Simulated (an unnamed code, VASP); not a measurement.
**Cross-check of HoSb between VASP and the unnamed code**

Aim: how closely do two programs agree when they are given the same cell, functional and k mesh?

Program: the unnamed code. Level of theory: plane waves, with VASP 6.6.1 beside it; single point at PBE, DFT+U. Results are calculated unless marked as measured.

In doubt: a part-filled 4f shell, where there is one, can sit in one of many states, so energies may not be the lowest and differences between runs may mislead; derivatives with an open 4f shell can jump between states, which bears on forces and vibrations.

## 1. The starting structure

It takes space group Fm-3m (No. 225, cubic). Conventional cell: a = 6.130 Å, b = 6.130 Å, c = 6.130 Å, α = 90.00°, β = 90.00°, γ = 90.00°. Nearest to Ho lie 6 Sb at 3.06 to 3.07 Å. Nearest to Sb lie 6 Ho at 3.06 Å. Farther neighbours are not listed.

Coordinates:

```cif
data_structure
_symmetry_space_group_name_H-M 'Fm-3m'
_symmetry_Int_Tables_number 225
_cell_length_a 6.1300
_cell_length_b 6.1300
_cell_length_c 6.1300
_cell_angle_alpha 90.000
_cell_angle_beta 90.000
_cell_angle_gamma 90.000
_cell_volume 230.35
loop_
_atom_site_label
_atom_site_type_symbol
_atom_site_symmetry_multiplicity
_atom_site_Wyckoff_symbol
_atom_site_fract_x
_atom_site_fract_y
_atom_site_fract_z
_atom_site_occupancy
Ho1 Ho 4 a 0.00000 0.00000 0.00000 1
Sb1 Sb 4 b 0.00000 0.50000 0.00000 1
```

## 2. The unnamed code: single point, PBE, DFT+U

The unnamed code runs on its default PAW (the set named soft_2) files.

A single point gives forces, pressure and levels at one fixed geometry, so differences don't come from the geometry; what else differs is listed under the comparison.

The input, input.yaml:

```yaml
crystal:
  lattice:
    - [0.0, 3.065, 3.065]
    - [6.13, 0.0, 6.13]
    - [6.13, 3.065, 3.065]
  atoms:
    - { symbol: Ho, position: [0.0, 0.0, 0.0], spin: 4.0 }
    - { symbol: Ho, position: [0.0, 0.5, 0.0], spin: -4.0 }
    - { symbol: Sb, position: [0.5, 0.0, 0.5] }
    - { symbol: Sb, position: [0.5, 0.5, 0.5] }
hamiltonian:
  xc: pbe
  pseudopotentials: { kind: paw }
  hubbard: { sites: [{ species: Ho, l: f, u_eff: 6.0 }] }
magnetization:
  spin_polarized: true
kpoints:
  mp_grid: { grid: [10, 5, 10] }
scf:
  occupations: { method: fermi_dirac, width: 0.15 }
  n_extra_bands: 11
output:
  forces: true
  stress: true
  eigenvalues: true
```

On the command line:

```sh
dft run input.yaml --threads 2 --pin off --max-ram 4608MiB --backend cpu --events-out ev --progress --plain --runs-dir out
```

Numbers of over 12 decimals in the logs are rounded to 6 here.

Output:

```text
Ho: projections on atomic orbitals take those of the free atom [Kr 4d10] 4f11 5s2 5p6 5d0 6s2, of charge +0.00 (hamiltonian.pseudopotentials.projection_atoms); the dataset's partial waves leave at most 4.5e-4 of an orbital's norm unspanned inside its sphere
Sb: projections on atomic orbitals take those of the free atom [Kr] 4d10 5s2 5p3, of charge +0.00 (hamiltonian.pseudopotentials.projection_atoms); the dataset's partial waves leave at most 3.6e-6 of an orbital's norm unspanned inside its sphere
scf.n_extra_bands = 11 over 36 filled bands (N_el = 72.0): the run solves 47 bands
Engine: dft, aarch64-unknown-linux-gnu
Pseudopotentials: kind: paw
Pseudopotential: Ho, paw, valence charge 21, recommended cutoff 420 eV (normal), Ho.paw
Pseudopotential: Sb, paw, valence charge 15, recommended cutoff 420 eV (normal), Sb.paw
Functional definition: PBE
  parameter kappa = 0.804
  parameter beta = 0.066725
  exchange = pbe_x(kappa = kappa, mu = beta*pi^2/3)
  correlation = pbe_c(beta = beta)
Crystal: 4 atoms, lattice volume = 115.173 Å³
Basis set: ecut = 420 eV, 2245 PW (Γ), exchange–correlation on 60×120×108 points (8 copies of the dense FFT grid, shifted against one another)
Bands: 48, of which v1, the nominal top of the filled ones, is band 36 counted from 1 (35 counted from 0)
Symmetry: 16 space group operations
Space group: P4/mmm (ITA 123), of the structure as read, at distance tolerance 4.9e-5 Å
Magnetic group: BNS 123.350 (UNI 1010), of the structure as read, at distance tolerance 4.9e-5 Å
k-points: 63 of 500
Non-local potential: Ho, projectors of the file, l = 0: 3, l = 1: 2, l = 2: 2, l = 3: 3
Non-local potential: Sb, projectors of the file, l = 0: 2, l = 1: 2, l = 2: 2, l = 3: 2
PAW form: soft (Blöchl's): semilocal exchange-correlation on the pseudo side does not see the compensation charge
PAW one-centre angular grid: Ho, 590 points (default); XC on 64 Gauss nodes
PAW one-centre angular grid: Sb, 590 points (default); XC on 64 Gauss nodes
Initial density: superposition of atomic densities (chi_scale 0.1, normalization cell, long waves kept (reshape's long-wave potential 0.00 eV rms))
Starting magnetic order: antiferromagnet; a translation exchanges its spin sublattices: spin-degenerate at every k-point
Initial wavefunctions: pseudopotential atomic-orbital guess
Functional: x = pbe(κ = 0.804, μ = 0.219515), c = pbe(β = 0.066725)
SCF iter   1: F=—  HF=-35609.626451 eV  |F-HF|=—  |Δ(HF+E_count)|=         —  Δρ=3.17e-2 (↑3.17e-2 ↓3.17e-2)  dr2=1.52e0  dr2_m=6.76e-1  M=0.000 μB ∫|m|=7.776 μB  β_m=0.30  ethr=3.10e-3  ⟨swp⟩=5.7  Hψ=21202  notcnv=0  defer=46
preconditioner: auto → Kerker (q_TF=auto, 2.523 Å⁻¹)  [metal: Δε(μ)=0.097 eV  Ē_g=16.634 eV  σ=0.150 eV  W_gap=0.16  n_scr=36 (ndim 8)  ℏωp=28.5 eV  f_vac=0.000  D(μ)=1.43/eV (n_scr^D=6)]
spin=Collinear: Kerker preconditioning applied to the charge; magnetization (m = ρ↑ − ρ↓) channel mixes plain (no charge-response kernel on spin).
SCF iter   2: F=—  HF=-35609.603421 eV  |F-HF|=—  |Δ(HF+E_count)|=   2.30e-2  Δρ=2.63e-2 (↑2.63e-2 ↓2.62e-2)  dr2=7.35e-1  dr2_m=4.98e-1  M=-0.000 μB ∫|m|=7.882 μB  β_m=0.56  ethr=2.11e-3  ⟨swp⟩=2.3  Hψ=11163  notcnv=0
SCF iter   3: F=—  HF=-35610.447097 eV  |F-HF|=—  |Δ(HF+E_count)|=   8.44e-1  Δρ=1.06e-2 (↑1.05e-2 ↓1.06e-2)  dr2=2.43e-1  dr2_m=4.62e-2  M=-0.000 μB ∫|m|=8.196 μB  β_m=0.74  ethr=1.02e-3  ⟨swp⟩=2.0  Hψ=11820  notcnv=0
SCF iter   4: F=—  HF=-35610.573771 eV  |F-HF|=—  |Δ(HF+E_count)|=   1.27e-1  Δρ=4.04e-3 (↑4.02e-3 ↓4.04e-3)  dr2=3.29e-2  dr2_m=2.35e-3  M=-0.000 μB ∫|m|=8.216 μB  β_m=0.58  ethr=3.38e-4  ⟨swp⟩=3.0  Hψ=13725  notcnv=0  defer=1
SCF iter   5: F=—  HF=-35610.497712 eV  |F-HF|=—  |Δ(HF+E_count)|=   7.61e-2  Δρ=1.16e-3 (↑1.16e-3 ↓1.16e-3)  dr2=2.15e-3  dr2_m=9.73e-4  M=-0.000 μB ∫|m|=8.209 μB  β_m=0.66  ethr=4.57e-5  ⟨swp⟩=2.3  Hψ=12910  notcnv=0
SCF iter   6: F=—  HF=-35610.515805 eV  |F-HF|=—  |Δ(HF+E_count)|=   1.81e-2  Δρ=8.31e-4 (↑8.31e-4 ↓8.21e-4)  dr2=1.19e-3  dr2_m=2.42e-4  M=0.000 μB ∫|m|=8.176 μB  β_m=0.83  ethr=2.98e-6  ⟨swp⟩=2.0  Hψ=11122  notcnv=0
SCF iter   7: F=—  HF=-35610.518641 eV  |F-HF|=—  |Δ(HF+E_count)|=   2.84e-3  Δρ=2.15e-4 (↑2.00e-4 ↓2.15e-4)  dr2=1.39e-4  dr2_m=2.69e-6  M=-0.000 μB ∫|m|=8.161 μB  β_m=0.92  ethr=1.65e-6  ⟨swp⟩=2.0  Hψ=11090  notcnv=0
SCF iter   8: F=—  HF=-35610.518437 eV  |F-HF|=—  |Δ(HF+E_count)|=   2.04e-4  Δρ=1.18e-4 (↑6.72e-5 ↓1.18e-4)  dr2=3.44e-5  dr2_m=1.06e-6  M=0.001 μB ∫|m|=8.160 μB  β_m=0.88  ethr=1.92e-7  ⟨swp⟩=2.0  Hψ=11182  notcnv=0
SCF iter   9: F=—  HF=-35605.838601 eV  |F-HF|=—  |Δ(HF+E_count)|=         —  Δρ=8.99e-2 (↑8.99e-2 ↓8.81e-2)  dr2=9.55e0  dr2_m=6.03e0  M=-0.065 μB ∫|m|=5.833 μB  β_m=0.88  ethr=4.77e-8  ⟨swp⟩=2.0  Hψ=11052  notcnv=0
Mixer restart at iter 9: flushing history
[...]
SCF iter  21: F=—  HF=-35609.277750 eV  |F-HF|=—  |Δ(HF+E_count)|=   7.57e-4  Δρ=6.78e-4 (↑6.78e-4 ↓4.17e-4)  dr2=3.09e-4  dr2_m=2.71e-4  M=0.002 μB ∫|m|=6.422 μB  β_m=1.00  ethr=4.77e-8  ⟨swp⟩=3.0  Hψ=13835  notcnv=0  recentre
Bands: 47, of which v1, the nominal top of the filled ones, is band 36 counted from 1 (35 counted from 0)
Symmetry: 8 space group operations
k-points: 93 of 500
Initial density: handed on by an earlier stage of this run
SCF iter   1: F=—  HF=-35610.528222 eV  |F-HF|=—  |Δ(HF+E_count)|=         —  Δρ=1.29e-2 (↑1.29e-2 ↓1.29e-2)  dr2=4.01e-2  dr2_m=8.84e-2  M=0.001 μB ∫|m|=8.161 μB  ethr=1.39e-6  ⟨swp⟩=8.4  Hψ=49318  notcnv=0  defer=107
iteration 1: the SCF starts in the orbital order of the open f shells that the search before it chose, by its bands or by converging an SCF in each of two, with that order's moments; the next order that was found lies 936 meV higher
preconditioner: auto → Kerker (q_TF=auto, 2.523 Å⁻¹)  [metal: Δε(μ)=0.165 eV  Ē_g=17.413 eV  σ=0.150 eV  W_gap=0.25  n_scr=36 (ndim 8)  ℏωp=28.5 eV  f_vac=0.000  D(μ)=0.64/eV (n_scr^D=0)]
spin=Collinear: Kerker preconditioning applied to the charge; magnetization (m = ρ↑ − ρ↓) channel mixes plain (no charge-response kernel on spin).
SCF iter   2: F=—  HF=-35610.543987 eV  |F-HF|=—  |Δ(HF+E_count)|=   1.58e-2  Δρ=7.07e-4 (↑7.07e-4 ↓5.98e-4)  dr2=2.46e-3  dr2_m=3.85e-5  M=-0.003 μB ∫|m|=8.173 μB  β_m=0.30  ethr=1.39e-6  ⟨swp⟩=3.9  Hψ=24916  notcnv=0
SCF iter   3: F=—  HF=-35610.543827 eV  |F-HF|=—  |Δ(HF+E_count)|=   1.60e-4  Δρ=3.51e-4 (↑3.50e-4 ↓3.51e-4)  dr2=7.94e-4  dr2_m=2.59e-5  M=-0.000 μB ∫|m|=8.171 μB  β_m=0.49  ethr=1.39e-6  ⟨swp⟩=2.0  Hψ=13945  notcnv=0
SCF iter   4: F=—  HF=-35610.543887 eV  |F-HF|=—  |Δ(HF+E_count)|=   5.98e-5  Δρ=2.92e-4 (↑2.92e-4 ↓2.33e-4)  dr2=3.96e-4  dr2_m=5.64e-6  M=-0.002 μB ∫|m|=8.174 μB  β_m=0.47  ethr=1.10e-6  ⟨swp⟩=2.0  Hψ=15255  notcnv=0
SCF iter   5: F=—  HF=-35610.543782 eV  |F-HF|=—  |Δ(HF+E_count)|=   1.05e-4  Δρ=6.86e-5 (↑6.86e-5 ↓3.62e-5)  dr2=8.07e-6  dr2_m=1.42e-6  M=0.000 μB ∫|m|=8.174 μB  β_m=0.72  ethr=5.50e-7  ⟨swp⟩=2.0  Hψ=14685  notcnv=0
SCF iter   6: F=—  HF=-35610.543795 eV  |F-HF|=—  |Δ(HF+E_count)|=   1.31e-5  Δρ=6.78e-5 (↑6.51e-5 ↓6.78e-5)  dr2=9.27e-6  dr2_m=1.26e-6  M=-0.000 μB ∫|m|=8.174 μB  β_m=0.86  ethr=1.12e-8  ⟨swp⟩=2.0  Hψ=16159  notcnv=0
SCF iter   7: F=—  HF=-35610.543798 eV  |F-HF|=—  |Δ(HF+E_count)|=   3.41e-6  Δρ=3.08e-5 (↑2.65e-5 ↓3.08e-5)  dr2=2.88e-6  dr2_m=1.24e-7  M=0.000 μB ∫|m|=8.174 μB  β_m=0.83  ethr=1.12e-8  ⟨swp⟩=2.0  Hψ=15778  notcnv=0
SCF iter   8: F=—  HF=-35610.543796 eV  |F-HF|=—  |Δ(HF+E_count)|=   2.06e-6  Δρ=4.73e-6 (↑3.58e-6 ↓4.73e-6)  dr2=6.84e-8  dr2_m=3.28e-9  M=0.000 μB ∫|m|=8.174 μB  β_m=0.90  ethr=1.39e-10  ⟨swp⟩=5.6  Hψ=43534  notcnv=0
SCF iter   9: F=-35610.543796 eV  HF=-35610.543796 eV  |F-HF|=6.31e-9  |Δ(HF+E_count)|=   1.89e-8  Δρ=1.69e-6 (↑1.69e-6 ↓1.65e-6)  dr2=2.09e-8  dr2_m=3.76e-10  M=0.000 μB ∫|m|=8.174 μB  ethr=9.50e-11  ⟨swp⟩=4.9  Hψ=31635  notcnv=0
SCF 1 converged in 9 iterations: F = -35610.543796 eV  dr2 = 2.09e-8
  greatest PAW one-centre occupation: 0.995 electrons in one spin orbital (limit 2), on the Sb atom at site 3 (counted from 0), in its partial waves of l = 2
SCF converged after 30 iterations (21 of them in the search for the orbital order of the open f shells)
Magnetization: 0.0000 μB (36.0000 up, 36.0000 down)
Absolute magnetization: 8.1614 μB (∫|ρ↑−ρ↓|, with the PAW one-centre terms)
Spin contamination: 3.9887 ħ² per cell (⟨S²⟩ above its minimum at these occupations)
Per-site moments (μB) at R_I (Å): [(4.016744, 1.2643125), (-4.016741, 1.2643125), (0.014042, 1.2643125), (-0.014043, 1.2643125)]
Free energy (F): -35610.543796 eV
Harris-Foulkes:  -35610.543796 eV  (|F-HF|=6.31e-9)
Internal energy: -35610.474200 eV  (E = F + TS)
E sigma→0 (E₀):  -35610.508998 eV
Entropy (-TS):   -0.069596 eV (-17.399 meV/atom)
Fermi energy:    11.902625 eV
--- Per-component energies (eV) ---
  E_band       = -408.773377
  E_kinetic    = 1172.843717
  E_local      = -10813.237107  (includes V_loc(G=0)·N_el)
  E_nonlocal   = 1931.023332
  E_hartree    = 4691.862649
  E_xc         = -675.973852
  E_vxc        = -651.969800  (∫ρ·V_xc dr)
  E_hubbard    = 0.438847  (on-site DFT+U / exact-exchange correction)
  E_vhub       = -59.209592  (the Hubbard potential's part of the band-sum identity)
  E_paw        = -23131.886658  (= ΣΔE_a)
  E_vpaw       = -1371.961187  (= ΣTr[D̂ρ^β])
  E_aug_tail   = 0.000066  (compensation charges beyond the density's cutoff)
  E_ewald      = -8785.545194
  E_smearing   = -0.069596  (= −TS)
  E_closure    = 0.000000  (closes the sum)
  Σ components = -35610.543796   (vs F -35610.543796, Δ=0.00e0)
--- Forces (eV/Å), atoms counted from 1 ---
  atom   1  Ho     0.00000000     0.00000000     0.00000000
  atom   2  Ho     0.00000000     0.00000000     0.00000000
  atom   3  Sb     0.00000000     0.00000000     0.00000000
  atom   4  Sb     0.00000000     0.00000000     0.00000000
  max |Σ_I F_I| component: 2.52e-29 eV/Å
--- Stress (GPa, compression-positive) ---
        1.433956       0.000000       0.000000
        0.000000       1.421982       0.000000
        0.000000       0.000000       1.421979
  P = ⅓ Tr σ = 1.4260 GPa (14.260 kbar)
--- Band table (eV; the first three rows and the last of 186) ---
  k-point 0 ↑: bands = [... 32 lower, 11.2797, 11.4380, 12.3977, 12.4020, 12.4438, 12.9361, 13.0978, 13.0981, ... 7 higher]
  k-point 1 ↑: bands = [... 32 lower, 11.0872, 11.5834, 11.9326, 11.9543, 12.0698, 12.8328, 12.8858, 12.9230, ... 7 higher]
  k-point 2 ↑: bands = [... 32 lower, 10.1822, 10.7470, 11.1960, 11.1988, 12.6701, 12.7975, 12.8281, 12.9040, ... 7 higher]
  k-point 92 ↓: bands = [... 32 lower, 9.6015, 9.7256, 9.7264, 9.7337, 12.7479, 12.7951, 12.8224, 12.9608, ... 7 higher]
Occupation matrices written to <dir>
```

Wall time 7.5 min (2 threads of Arm Neoverse V2, shared host); peak memory 1.1 GiB; 15 min of CPU time.

The column dr2 measures how far the density is from self-consistency, as an energy; F and HF (Harris–Foulkes) agree once it is small.

The run ends at a pressure of 1.43 GPa.

(Continued in part 2 of 2.)

[Lines on the potential files, build, host, timing and source positions are cut from VASP's logs without a mark.]

[Logs are printed without paths, hosts, clocks, repeated set-up lines and the standing remarks that a program may print on its own settings, such as how far it seeks lower states.]

[Hosts, paths, dates, database ids (printed as entryN), source tags and the programs' standing remarks are cut or masked in the printed files.]
